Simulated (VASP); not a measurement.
A calculation with VASP 6.6.1 of MgTi (ASE script, structure from a POSCAR):

run.py

```python
from ase.calculators.vasp import Vasp
from ase.dft.bandgap import bandgap
from ase.io import read

atoms = read('POSCAR')
calc = Vasp(
    directory='calc',
    xc='pbe',
    pp='PBE',
    setups='recommended',
    pp_version='54',
    prec='Accurate',
    encut=520,
    ediff=1e-07,
    ismear=0,
    sigma=0.02,
    lreal=False,
    lasph=True,
    nelm=60,
    algo='Normal',
    isif=2,
    lwave=False,
    lcharg=True,
    lelf=True,
    lvhar=True,
    kpts=[5, 5, 6],
    gamma=True,
    nbands=38,
)
atoms.calc = calc

print('energy (eV):', atoms.get_potential_energy())
print('free energy (eV):', atoms.get_potential_energy(force_consistent=True))
print('forces (eV/A):')
print(atoms.get_forces())
print('stress (eV/A^3, Voigt):', atoms.get_stress())
print('Fermi level (eV):', calc.get_fermi_level())
gap, top, bottom = bandgap(calc)
print('band gap (eV):', gap, 'from (spin, k, band)', top, 'to', bottom)
```

The input POSCAR:

```
MgTi
1.0
    6.1382307671      0.0000000000      0.0000000000
   -3.0691153835      5.3158637786      0.0000000000
    0.0000000000      0.0000000000      4.8367810000
Ti Mg
4 4
Direct
    0.1486920000      0.8513080000      0.5000000000
    0.1486920000      0.2973840000      0.5000000000
    0.7026160000      0.8513080000      0.5000000000
    0.0000000000      0.0000000000      0.0000000000
    0.6666666667      0.3333333333      0.5000000000
    0.4937920000      0.9875840000      0.0000000000
    0.4937920000      0.5062080000      0.0000000000
    0.0124160000      0.5062080000      0.0000000000
```

Potentials or basis: VASP PAW PBE potentials, release 54 (Ti_sv, Mg).

Run with:

```sh
$ python run.py
```

The cell comes from a database or a generator and needn't be the stable form of this composition.

Task: Write the same calculation in another form: native input, structure from a POSCAR.

Result: As run:

File INCAR:

```
SYSTEM = MgTi
ALGO = Normal
EDIFF = 1E-7
ENCUT = 520
GGA = PE
ISIF = 2
ISMEAR = 0
LASPH = .True.
LCHARG = .True.
LELF = .True.
LREAL = .False.
LVHAR = .True.
LWAVE = .False.
NELM = 60
PREC = Accurate
SIGMA = 0.02
```

The input KPOINTS:

```
k-points
0
Gamma
  5 5 6
  0 0 0
```

The input POSCAR:

```
MgTi
1.0
    6.1382307671      0.0000000000      0.0000000000
   -3.0691153835      5.3158637786      0.0000000000
    0.0000000000      0.0000000000      4.8367810000
Ti Mg
4 4
Direct
    0.1486920000      0.8513080000      0.5000000000
    0.1486920000      0.2973840000      0.5000000000
    0.7026160000      0.8513080000      0.5000000000
    0.0000000000      0.0000000000      0.0000000000
    0.6666666667      0.3333333333      0.5000000000
    0.4937920000      0.9875840000      0.0000000000
    0.4937920000      0.5062080000      0.0000000000
    0.0124160000      0.5062080000      0.0000000000
```

Potentials or basis: VASP PAW PBE potentials, release 54 (Ti_sv, Mg).

Command:

```bash
$ cat potpaw_PBE.54/Ti_sv/POTCAR potpaw_PBE.54/Mg/POTCAR > POTCAR
$ mpirun -np 1 vasp_std > vasp.out
```

Both were run:

|  | ASE script, structure from a POSCAR | native input, structure from a POSCAR |
| --- | --- | --- |
| Pressure | -0.6 GPa | -0.6 GPa |
| Largest force | 0.098 eV/Å | 0.098 eV/Å |
| Band gap on the k mesh | none (metal or under the smearing width) | none (metal or under the smearing width) |

Keys that steer only the numerical path or the files written may differ.

Time and hardware: of two timed runs behind this (PBE single point; inputs of 8 atoms), the shorter needed 2 min of wall time and the longer 2.4 min, on one MPI rank of Intel Xeon Platinum 8488C (Sapphire Rapids). The hosts were shared, so the times are rough.
